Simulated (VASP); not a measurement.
A run of VASP 6.6.1 is set up as follows.

Contents of INCAR:

```
PREC = Accurate
ENCUT = 520
EDIFF = 1E-6
ISMEAR = -1
SIGMA = 0.05
LREAL = Auto
LASPH = T
NELM = 100
ALGO = Fast
ISIF = 2
LWAVE = F
LCHARG = F
GGA = PE
NBANDS = 66
```

Contents of KPOINTS:

```
Automatic mesh
0
Gamma
  2 2 2
```

POSCAR

```
ZnCu3H6Cl2O6
1.0
    3.4146500000      1.9714490000      4.6746670000
   -3.4146500000      1.9714490000      4.6746670000
    0.0000000000     -3.9428980000      4.6746670000
Zn Cu H Cl O
1 3 6 2 6
Direct
   -0.0025117072      0.0275060106      0.0096819634
   -0.0012870055      0.4811343261      0.0175998772
    0.0216764726     -0.0190304813      0.5201292138
    0.4810233669      0.0298204618     -0.0104231570
    0.6433829084      0.2930981061      0.2754127953
    0.2568645088      0.6855468042      0.2703381727
    0.1828261211      0.2913584743      0.6916310659
    0.7657735466      0.7030731234      0.3104458443
    0.7800882871      0.3114018917      0.7282758067
    0.3288823830      0.6743057793      0.7856237466
    0.6431297127      0.6413725780      0.7293951698
    0.2793879495      0.3017328457      0.3570850706
    0.8235702668      0.2498072164      0.2424381675
    0.2227896872      0.8566760298      0.2351092035
    0.2379355133      0.2453154790      0.8513039611
    0.7497635896      0.7678913626      0.1504424760
    0.7582521748      0.1629935100      0.8111771808
    0.1372873223      0.7644965531      0.7826783547
```

Potentials or basis: VASP PAW PBE potentials, release 64 (Zn, Cu, H, Cl, O).

The run is started by

```sh
$ cat potpaw_PBE.64/Zn/POTCAR potpaw_PBE.64/Cu/POTCAR potpaw_PBE.64/H/POTCAR potpaw_PBE.64/Cl/POTCAR potpaw_PBE.64/O/POTCAR > POTCAR
$ mpirun -np 1 vasp_std > vasp.out
```

Problem. Predict the largest force.

Solution. 6.764 eV/Å.

Problem. Predict the pressure.

Solution. 7.7 GPa.

Problem. Estimate the band gap on the k mesh.

Solution. None (metal or under the smearing width).

Forces on the atoms (eV/Å):
```
Zn   0.413 -1.077 -1.328
Cu  -2.314  0.777  1.077
Cu  -1.451  0.324 -0.375
Cu   2.270 -0.830  0.824
H   -0.077 -0.034  0.182
H    2.032 -0.949 -1.007
H    1.341  0.207  1.520
H   -0.099 -2.625  1.220
H   -3.809  4.039  2.074
H   -1.725  0.543 -0.878
Cl  -0.697  0.918  1.214
Cl  -0.267  0.268 -0.293
O    0.965 -0.704  0.279
O   -1.730  1.046  1.115
O   -2.417  0.697 -1.714
O    0.329  2.232 -1.326
O    4.728 -3.401 -3.440
O    2.508 -1.430  0.856
```

Caveat: the k mesh is coarse (spacing up to 0.58 Å⁻¹), so the values aren't converged; an odd number of electrons without spin polarisation forces a metal; a magnetic or distorted state may lie lower; the run has no spin polarisation; semilocal functionals often make such compounds metallic where correlation or magnetic order opens a gap, which also shifts bond lengths. With open d or f shells a metallic result of PBE can be an artefact of self-interaction; +U or a hybrid may open a gap.

Timing: the PBE single point behind this (18 atoms in its input) took 3.2 min of wall time on one MPI rank of Intel Xeon Platinum 8488C (Sapphire Rapids). The host was shared with other jobs, which can slow a run.
